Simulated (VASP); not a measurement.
# PrScO in VASP: a series of runs

PrScO is run at these levels: PBE; tasks: single point, relaxation of cell and atoms.

Everything below comes from runs of VASP 6.6.1. Logs are shortened: lines on timing, memory, paths and dates and some standing lists are left out, and cuts for length are marked.

**1. The cell of the first run**

It takes space group Amm2 (No. 38, orthorhombic). The conventional cell has a = 5.685 Å, b = 3.530 Å, c = 6.280 Å, α = 90.00°, β = 90.00°, γ = 90.00°. Pr (site symmetry mm2) has 2 O at 2.84 Å and 6 Sc at 3.51 to 3.52 Å and 6 Pr at 3.53 to 3.60 Å within 3.7 Å. Sc (site symmetry mm2) has 3 O at 2.06 to 2.07 Å within 2.7 Å. O (site symmetry mm2) has 3 Sc at 2.06 to 2.07 Å within 2.7 Å.

The cell was built from a structure type or drawn by symmetry, and may not be a known phase.

**2. Single point, PBE**

INCAR

```
ALGO     = Normal         # electronic algorithm
EDIFF    = 1E-6           # SCF threshold, eV
ENCUT    = 600            # plane-wave cutoff, eV
GGA      = PE             # functional
GGA_COMPAT= False        
ISIF     = 2              # what is computed and relaxed
ISMEAR   = 0              # smearing method
LASPH    = True           # aspherical terms in the spheres
LCHARG   = False          # write CHGCAR
LMAXMIX  = 6              # l up to which the mixer works
LREAL    = False          # projectors in reciprocal space
LWAVE    = False          # write WAVECAR
NBANDS   = 21             # bands
NELM     = 200            # most SCF steps
PREC     = Accurate       # precision mode
SIGMA    = 0.1            # smearing width, eV
```

KPOINTS

```
k-points
0
Gamma
  4 6 6
```

POSCAR

```
PrScO
1.0
    5.6846462153      0.0000000000      0.0000000000
    0.0000000000      1.7650257120      3.1398974462
    0.0000000000     -1.7650257120      3.1398974462
Pr Sc O
1 1 1
Direct
    0.0000000000      0.0387917818      0.0387917818
    0.5000000000      0.7115819002      0.7115819002
    0.5000000000      0.0413315429      0.0413315429
```

Potentials or basis: VASP PAW PBE potentials, release 64 (Pr_3, Sc_sv, O), 4f in core.

Started as:

```console
cat potpaw_PBE.64/Pr_3/POTCAR potpaw_PBE.64/Sc_sv/POTCAR potpaw_PBE.64/O/POTCAR > POTCAR
mpirun -np 1 vasp_std > vasp.out
```

OUTCAR:

```text
EDIFF = 1E-6
   ENCUT = 600
   GGA = PE
   ISIF = 2
   ISMEAR = 0
   LASPH = True
   LREAL = False
   NELM = 200
   PREC = Accurate

 ion  position               nearest neighbor table
   1  0.000  0.039  0.039-   3 2.84   3 2.84   2 3.51   2 3.51   2 3.52   2 3.52   2 3.52   2 3.52

   2  0.500  0.712  0.712-   3 2.06   3 2.06   3 2.07   1 3.51   1 3.51   1 3.52   1 3.52   1 3.52
                             1 3.52
   3  0.500  0.041  0.041-   2 2.06   2 2.06   2 2.07   1 2.84   1 2.84

  LATTYP: Found a base centered orthorhombic cell.
 ALAT       =     3.5300514240
 B/A-ratio  =     1.7789528078
 C/A-ratio  =     1.6103579049

  Lattice vectors:

 A1 = (   0.0000000000,   1.7650257120,  -3.1398974462)
 A2 = (   0.0000000000,   1.7650257120,   3.1398974462)
 A3 = (   5.6846462153,   0.0000000000,   0.0000000000)

Analysis of symmetry for initial positions (statically):
=====================================================================
 Subroutine PRICEL returns:
 Original cell was already a primitive cell.

 Routine SETGRP: Setting up the symmetry group for a
 base centered orthorhombic supercell.

 Subroutine GETGRP returns: Found  4 space group operations
 (whereof  4 operations were pure point group operations)
 out of a pool of  8 trial point group operations.

The static configuration has the point symmetry C_2v.

Analysis of symmetry for dynamics (positions and initial velocities):
=====================================================================
 Subroutine PRICEL returns:
 Original cell was already a primitive cell.

 Routine SETGRP: Setting up the symmetry group for a
 base centered orthorhombic supercell.

 Subroutine GETGRP returns: Found  4 space group operations
 (whereof  4 operations were pure point group operations)
 out of a pool of  8 trial point group operations.

The dynamic configuration has the point symmetry C_2v.

 Subroutine INISYM returns: Found  4 space group operations
 (whereof  4 operations are pure point group operations),
 and found     1 'primitive' translations

----------------------------------------------------------------------------------------

                                     Primitive cell

  volume of cell :      63.0086

  direct lattice vectors                    reciprocal lattice vectors
     5.684646215  0.000000000  0.000000000     0.175912442  0.000000000  0.000000000
     0.000000000  1.765025712  3.139897446     0.000000000  0.283281992  0.159240870
     0.000000000 -1.765025712  3.139897446     0.000000000 -0.283281992  0.159240870

  length of vectors
     5.684646215  3.601981640  3.601981640     0.175912442  0.324971294  0.324971294

  position of ions in fractional coordinates (direct lattice)
     0.000000000  0.038791782  0.038791782
     0.500000000  0.711581900  0.711581900
     0.500000000  0.041331543  0.041331543

  ion indices of the primitive-cell ions
   primitive index   ion index
                 1           1
                 2           2
                 3           3

----------------------------------------------------------------------------------------

 KPOINTS: k-points

Automatic generation of k-mesh.
 Grid dimensions read from file:
 generate k-points for:    4    6    6

 Generating k-lattice:

  Cartesian coordinates                     Fractional coordinates (reciprocal lattice)
     0.043978111  0.000000000  0.000000000     0.250000000  0.000000000  0.000000000
     0.000000000  0.047213665  0.026540145     0.000000000  0.166666667 -0.000000000
     0.000000000 -0.047213665  0.026540145     0.000000000 -0.000000000  0.166666667

  Length of vectors
     0.043978111  0.054161882  0.054161882

  Shift w.r.t. Gamma in fractional coordinates (k-lattice)
     0.000000000  0.000000000  0.000000000

 Subroutine IBZKPT returns following result:
 ===========================================

 Found     39 irreducible k-points:

 Following reciprocal coordinates:
            Coordinates               Weight
  0.000000  0.000000  0.000000      1.000000
  0.250000  0.000000  0.000000      2.000000
  0.500000  0.000000  0.000000      1.000000
  0.000000  0.166667 -0.000000      4.000000
  0.250000  0.166667 -0.000000      8.000000
  0.500000  0.166667 -0.000000      4.000000
[... 16 lines left out ...]
  0.250000 -0.333333  0.166667      8.000000
  0.500000 -0.333333  0.166667      4.000000
 [... further k-points ...]
   k-points           NKPTS =     39   k-points in BZ     NKDIM =     39   number of bands    NBANDS=     21
   number of dos      NEDOS =    301   number of ions     NIONS =      3
   total plane-waves  NPLWV =  43200
   dimension x,y,z NGX =    48 NGY =   30 NGZ =   30
   dimension x,y,z NGXF=    96 NGYF=   60 NGZF=   60
   ions per type =               1   1   1
   NGX,Y,Z   is equivalent  to a cutoff of  14.04, 13.85, 13.85 a.u.
   NGXF,Y,Z  is equivalent  to a cutoff of  28.07, 27.69, 27.69 a.u.
 SYSTEM =  unknown system
[... 20 lines left out ...]
   NELECT =      28.0000    total number of electrons
   NUPDOWN=      -1.0000    fix difference up-down
   EMIN   =  10.00;   EMAX   =-10.00  energy-range for DOS
   EFERMI =   0.00;   METHOD = LEGACY
   ISMEAR =     0;   SIGMA  =   0.10  broadening in eV -4-tet -1-fermi 0-gaus
   EFERMI_NEDOS =   21; number of points for ismear=-14 and -15
   IALGO  =     38    algorithm
   IMIX   =      4    mixing-type and parameters
     AMIX     =   0.40;   BMIX     =  1.00
     AMIX_MAG =   1.60;   BMIX_MAG =  1.00
  volume/ion in A,a.u.               =      21.00       141.73
  Fermi-wavevector in a.u.,A,eV,Ry     =   1.249283  2.360803 21.234725  1.560708
  Thomas-Fermi vector in A             =   2.383331
   LORBIT       =      0    0 simple, 1 ext, 2 COOP (PROOUT), +10 PAW based schemes
   GGA     = PE    functional components
   LHFCALC =     F    Hartree Fock is set to
   AEXX    =    0.0000 exact exchange contribution
   IVDW    =     0    specifies the selected vdW correction
   LEPSILON=     F    determine dielectric tensor
   LRPA    =     F    only Hartree local field effects (RPA)
 non-spin polarized calculation
 Gauss-broadening in eV      SIGMA  =   0.10
  energy-cutoff  :      600.00
  volume of cell :       63.01
 maximum number of plane-waves:      2118
 NGX is ok and might be reduce to    48
   NGX = 23   NGY = 15   NGZ = 15

 number of electron      28.0000002 magnetization

 Free energy of the ion-electron system (eV)
  ---------------------------------------------------
  ext. energy  EPLUGINS =         0.00000000
  ---------------------------------------------------
  free energy    TOTEN  =       -21.59530702 eV

  energy without entropy =      -21.57942126  energy(sigma->0) =      -21.58736414

 E-fermi :   4.5691     XC(G=0): -10.1329

 val. band max:        4.5427581848   @ k =   0.2500   0.1667   0.1667
 cond. band min:       4.5845482313   @ k =   0.2500   0.1667  -0.0000
 fundamental gap:      0.0417900465
 Fermi energy:         4.5690774012

 k-point     1 :       0.0000    0.0000    0.0000
  band No.  band energies     occupation
      1     -45.4071      2.00000
      2     -31.7604      2.00000
      3     -24.0451      2.00000
      4     -24.0431      2.00000
      5     -24.0236      2.00000
      6     -15.1875      2.00000
[... 13 lines left out ...]
     20       7.2691      0.00000
     21       8.9539      0.00000

 k-point     2 :       0.2500    0.0000    0.0000
  band No.  band energies     occupation
      1     -45.4071      2.00000
      2     -31.7607      2.00000
      3     -24.0450      2.00000
      4     -24.0430      2.00000
      5     -24.0207      2.00000
      6     -15.3361      2.00000
[... 13 lines left out ...]
     20       7.4713      0.00000
     21       8.8897      0.00000

 k-point     3 :       0.5000    0.0000    0.0000
  band No.  band energies     occupation
      1     -45.4071      2.00000
      2     -31.7611      2.00000
      3     -24.0450      2.00000
      4     -24.0430      2.00000
      5     -24.0178      2.00000
      6     -15.4562      2.00000
[... 13 lines left out ...]
     20       7.8587      0.00000
     21       8.7817      0.00000
[... 457 lines left out ...]
 k-point    23 :       0.2500   -0.3333    0.1667
  band No.  band energies     occupation
      1     -45.3863      2.00000
      2     -31.6171      2.00000
      3     -24.3609      2.00000
      4     -24.1226      2.00000
      5     -23.9972      2.00000
      6     -14.7889      2.00000
[... 13 lines left out ...]
     20       7.9391      0.00000
     21       8.1477      0.00000

 k-point    24 :       0.5000   -0.3333    0.1667
  band No.  band energies     occupation
      1     -45.3863      2.00000
      2     -31.6168      2.00000
      3     -24.3623      2.00000
      4     -24.1226      2.00000
      5     -23.9973      2.00000
      6     -14.9108      2.00000
[... 13 lines left out ...]
     20       7.9362      0.00000
     21       8.7687      0.00000

 [... further k-points ...]

------------------------ aborting loop because EDIFF is reached ----------------------------------------

  FORCE on cell =-STRESS in cart. coord.  units (eV):
  Direction    XX          YY          ZZ          XY          YZ          ZX
  --------------------------------------------------------------------------------------
  -------------------------------------------------------------------------------------
  Total        0.2726177      0.5185045      0.0323998      0.0000000      0.0000000      0.0000000
  in kB        6.9320987     13.1844847      0.8238590      0.0000000      0.0000000      0.0000000
  external PRESSURE =       6.9801475 kB  Pullay stress =       0.0000000 kB

 VOLUME and BASIS-vectors are now :
 -----------------------------------------------------------------------------
  energy-cutoff  :      600.00
  volume of cell :       63.01
      direct lattice vectors                 reciprocal lattice vectors
     5.684646215  0.000000000  0.000000000     0.175912442  0.000000000  0.000000000
     0.000000000  1.765025712  3.139897446     0.000000000  0.283281992  0.159240870
     0.000000000 -1.765025712  3.139897446     0.000000000 -0.283281992  0.159240870

 POSITION                                       TOTAL-FORCE (eV/Angst)
 -----------------------------------------------------------------------------------
      0.00000      0.00000      0.24360         0.000000      0.000000     -0.000012
      2.84232      0.00000      4.46859         0.000000      0.000000      0.017518
      2.84232      0.00000      0.25955         0.000000      0.000000     -0.017506
 -----------------------------------------------------------------------------------
    total drift:                                0.000000      0.000000      0.000092

  FREE ENERGIE OF THE ION-ELECTRON SYSTEM (eV)
  ---------------------------------------------------
  free  energy   TOTEN  =       -21.5953070211 eV

  energy  without entropy=      -21.5794212646  energy(sigma->0) =      -21.58736414
```

Wall time 63 s (1 thread of Intel Xeon Platinum 8488C (Sapphire Rapids), shared host); peak memory 0.23 GiB.

Results:

```
Free energy            : -21.5953 eV
Pressure               : 0.7 GPa
Largest force          : 0.018 eV/Å
Band gap on the k mesh : zero (bands 14 and 15 overlap by 0.85 eV)
```

Forces in eV/Å, atoms in the order of the input:
```
Pr   0.000  0.000  0.000
Sc   0.000  0.000  0.018
O    0.000  0.000 -0.018
```

Stress tensor (GPa, compression positive):
```
0.69 0.00 0.00
0.00 1.32 0.00
0.00 0.00 0.08
```

Caveat: spin-orbit coupling is left out, which moves the levels of the heavy elements; the 4f electrons are frozen in the core, so they carry no moment and show no levels; the run has no spin polarisation. Spin polarisation is off, so any magnetic state and its effect on volume and gap are missing.

**3. Relaxation of cell and atoms, PBE**

This run uses another cell than the first one, of 17.51 Å³/atom.

INCAR

```
SYSTEM = PrScO
PREC = Accurate ; ENCUT = 600
EDIFF = 1E-7 ; ISMEAR = 0
SIGMA = 0.2 ; LREAL = .False.
LASPH = .True. ; NELM = 200
ALGO = Normal ; ISIF = 3
LWAVE = .False. ; LCHARG = .False.
GGA = PE ; IBRION = 2
NSW = 36 ; EDIFFG = -0.08
GGA_COMPAT = .False. ; NELMIN = 4
LMAXMIX = 6
```

KPOINTS

```
Automatic mesh
0
Gamma
  6 6 5
  0 0 0
```

POSCAR

```
PrScO
1.0
    3.9633845400      0.0000000000      0.0000000000
   -1.9816922700      3.4323916900      0.0000000000
    0.0000000000      0.0000000000      3.8624863500
Pr Sc O
1 1 1
Direct
    0.6666666700      0.3333333300      0.5000000000
    0.3333333300      0.6666666700      0.0000000000
    0.0000000000      0.0000000000      0.0000000000
```

Potentials or basis: VASP PAW PBE potentials, release 64 (Pr_3, Sc_sv, O), 4f in core.

Started as:

```console
cat potpaw_PBE.64/Pr_3/POTCAR potpaw_PBE.64/Sc_sv/POTCAR potpaw_PBE.64/O/POTCAR > POTCAR
mpirun -np 1 vasp_std > vasp.out
```

Run time: 2.3 min. Hardware: 1 thread of Intel Xeon Platinum 8488C (Sapphire Rapids), shared host; peak memory 0.21 GiB.

Results (log left out):

* Free energy: -20.3230 eV
* Relaxed volume: 21.20 Å³/atom
* Relaxed cell: a = 3.548 Å, b = 3.548 Å, c = 5.835 Å, α = 90.00°, β = 90.00°, γ = 120.00°
* Space group after relaxing (to 0.1 Å): P-6m2 (No. 187)
* Energy gained by relaxing: 635.5 meV/atom
* Ionic steps: 7
* Pressure after relaxing: 0.0 GPa
* Band gap on the k mesh: zero (bands 14 and 15 overlap by 0.19 eV)

Stress tensor (GPa, compression positive):
```
-0.05  0.00  0.00
 0.00 -0.05  0.00
 0.00  0.00  0.15
```

The path:
```
step  energy change (eV)  largest force (eV/Å)  pressure (GPa)  volume (Å³)
   1              0.0000                0.0000            7.65        52.54
   2             -0.3892                0.0000            0.03        59.05
   3             -0.5296                0.0000           -4.78        65.18
   4             -0.9371                0.0000           -4.50        65.39
   5             -1.8967                0.0000           -0.69        63.87
   6             -1.8867                0.0000            1.24        63.17
   7             -1.9066                0.0000            0.02        63.60
```

Final structure:
```yaml
crystal:
  lattice:
    - [3.54767, 0.00000, 0.00000]
    - [-1.77383, 3.07237, 0.00000]
    - [0.00000, 0.00000, 5.83531]
  atoms:
    - { symbol: Pr, position: [0.66667, 0.33333, 0.50000] }
    - { symbol: Sc, position: [0.33333, 0.66667, 0.00000] }
    - { symbol: O, position: [0.00000, 0.00000, 0.00000] }
```

Levels at points of the mesh, in eV from the Fermi level:
```csv
k point,band 12,band 13,band 14,band 15,band 16,band 17
"(0.00, 0.00, 0.00)",-4.87,-3.26,-0.74,1.71,1.90,1.90
"(0.50, 0.00, 0.00)",-4.92,-1.69,-0.12,0.09,0.95,1.18
```

Caveat: the electronic state changed during the relaxation; the volume moved by over 15 % at a fixed basis, so the end points are rough; spin-orbit coupling is left out, which moves the levels of the heavy elements; the 4f electrons are frozen in the core, so they carry no moment and show no levels; the run has no spin polarisation.

**4. Relaxation of cell and atoms, PBE**

This run uses another cell than the first one, of 17.56 Å³/atom.

INCAR

```
PREC = Accurate ; ENCUT = 600
EDIFF = 1E-7 ; ISMEAR = 0
SIGMA = 0.2 ; LREAL = False
LASPH = True ; NELM = 200
ALGO = Normal ; ISIF = 3
LWAVE = False ; LCHARG = False
GGA = PE ; IBRION = 2
NSW = 36 ; EDIFFG = -0.08
GGA_COMPAT = False ; NELMIN = 4
LMAXMIX = 6
```

KPOINTS

```
regular mesh
0
Gamma
  6 6 5
```

POSCAR

```
PrScO
1.0
    4.0035091500      0.0000000000      0.0000000000
   -2.0017545700      3.4671406200      0.0000000000
    0.0000000000      0.0000000000      3.7951665900
Pr Sc O
1 1 1
Direct
    0.3333333300      0.6666666700      0.5000000000
    0.0000000000      0.0000000000      0.0000000000
    0.6666666700      0.3333333300      0.5000000000
```

Started as:

```console
cat potpaw_PBE.64/Pr_3/POTCAR potpaw_PBE.64/Sc_sv/POTCAR potpaw_PBE.64/O/POTCAR > POTCAR
mpirun -np 1 vasp_std > vasp.out
```

It took 3.1 min on 1 thread of Intel Xeon Platinum 8488C (Sapphire Rapids), shared host; peak memory 0.21 GiB.

The run converged. Its results:

- Free energy: -19.0078 eV
- Relaxed volume: 25.40 Å³/atom
- Relaxed cell: a = 3.928 Å, b = 3.928 Å, c = 5.701 Å, α = 90.00°, β = 90.00°, γ = 120.00°
- Space group after relaxing (to 0.1 Å): P-6m2 (No. 187)
- Energy gained by relaxing: 547.1 meV/atom
- Ionic steps: 10
- Pressure after relaxing: -0.5 GPa
- Band gap on the k mesh: zero (bands 14 and 15 overlap by 0.20 eV)

Stress tensor (GPa, compression positive):
```
-0.42  0.00  0.00
 0.00 -0.42  0.00
 0.00  0.00 -0.50
```

The path:
| step | energy change (eV) | largest force (eV/Å) | pressure (GPa) | volume (Å³) |
| --- | --- | --- | --- | --- |
| 1 | 0.0000 | 0.0000 | 18.35 | 52.68 |
| 2 | -0.5463 | 0.0000 | -3.26 | 69.55 |
| 3 | -0.6006 | 0.0000 | 0.52 | 64.81 |
| 4 | -0.7578 | 0.0000 | 0.07 | 66.84 |
| 5 | -1.2098 | 0.0000 | -1.25 | 72.34 |
| 6 | -1.5374 | 0.0000 | -3.95 | 80.86 |
| 7 | -1.5422 | 0.0000 | -2.63 | 77.07 |
| 8 | -1.5950 | 0.0000 | -3.10 | 78.46 |
| 9 | -1.3198 | 0.0000 | 9.32 | 70.50 |
| 10 | -1.6414 | 0.0000 | -0.45 | 76.19 |

Final structure:
```
CELL_PARAMETERS angstrom
3.92817 0.00000 0.00000
-1.96408 3.40189 0.00000
0.00000 0.00000 5.70123
ATOMIC_POSITIONS crystal
Pr 0.33333 0.66667 0.50000
Sc 0.00000 0.00000 0.00000
O 0.66667 0.33333 0.50000
```

Levels at points of the mesh, in eV from the Fermi level:
| k point | band 12 | band 13 | band 14 | band 15 | band 16 | band 17 |
| --- | --- | --- | --- | --- | --- | --- |
| (0.00, 0.00, 0.00) | -3.85 | -3.81 | -0.32 | 0.84 | 0.84 | 1.11 |
| (0.50, 0.00, 0.00) | -3.61 | -1.47 | -0.29 | -0.03 | 0.44 | 0.57 |

Caveat: the electronic state changed during the relaxation; the volume moved by over 15 % at a fixed basis, so the end points are rough; spin-orbit coupling is left out, which moves the levels of the heavy elements; the 4f electrons are frozen in the core, so they carry no moment and show no levels; the run has no spin polarisation. Spin polarisation is off, so any magnetic state and its effect on volume and gap are missing.

**5. Summary**

```csv
task,cell,k mesh,smearing,mended,gap on the mesh (eV),pressure (GPa),relaxed volume (Å³/atom)
single point,"a = 5.685, b = 3.602, c = 3.602 Å, angles 58.7, 90.0, 90.0°, 3 atoms, atomic positions A",4 × 6 × 6,gaussian 0.1 eV,yes,none,0.7,-
relaxation of cell and atoms,"relaxed from a = 3.963, b = 3.963, c = 3.862 Å, angles 90.0, 90.0, 120.0°, 3 atoms, atomic positions B",6 × 6 × 5,gaussian 0.2 eV,-,none,0.0,21.20
relaxation of cell and atoms,"relaxed from a = 4.004, b = 4.004, c = 3.795 Å, angles 90.0, 90.0, 120.0°, 3 atoms, atomic positions C",6 × 6 × 5,gaussian 0.2 eV,-,none,-0.5,25.40
```

Alike in all rows: level PBE; potentials or basis VASP PAW PBE potentials, release 64 (Pr_3, Sc_sv, O), 4f in core; no spin polarisation; cutoff (eV) 600.

Caveats: spin-orbit coupling is left out, which moves the levels of the heavy elements; the 4f electrons are frozen in the core, so they carry no moment and show no levels; the run has no spin polarisation; the electronic state changed during the relaxation (at least some runs); the volume moved by over 15 % at a fixed basis, so the end points are rough (at least some runs).

Total energies depend on the potentials used, so only differences within one code and one set of settings carry meaning.
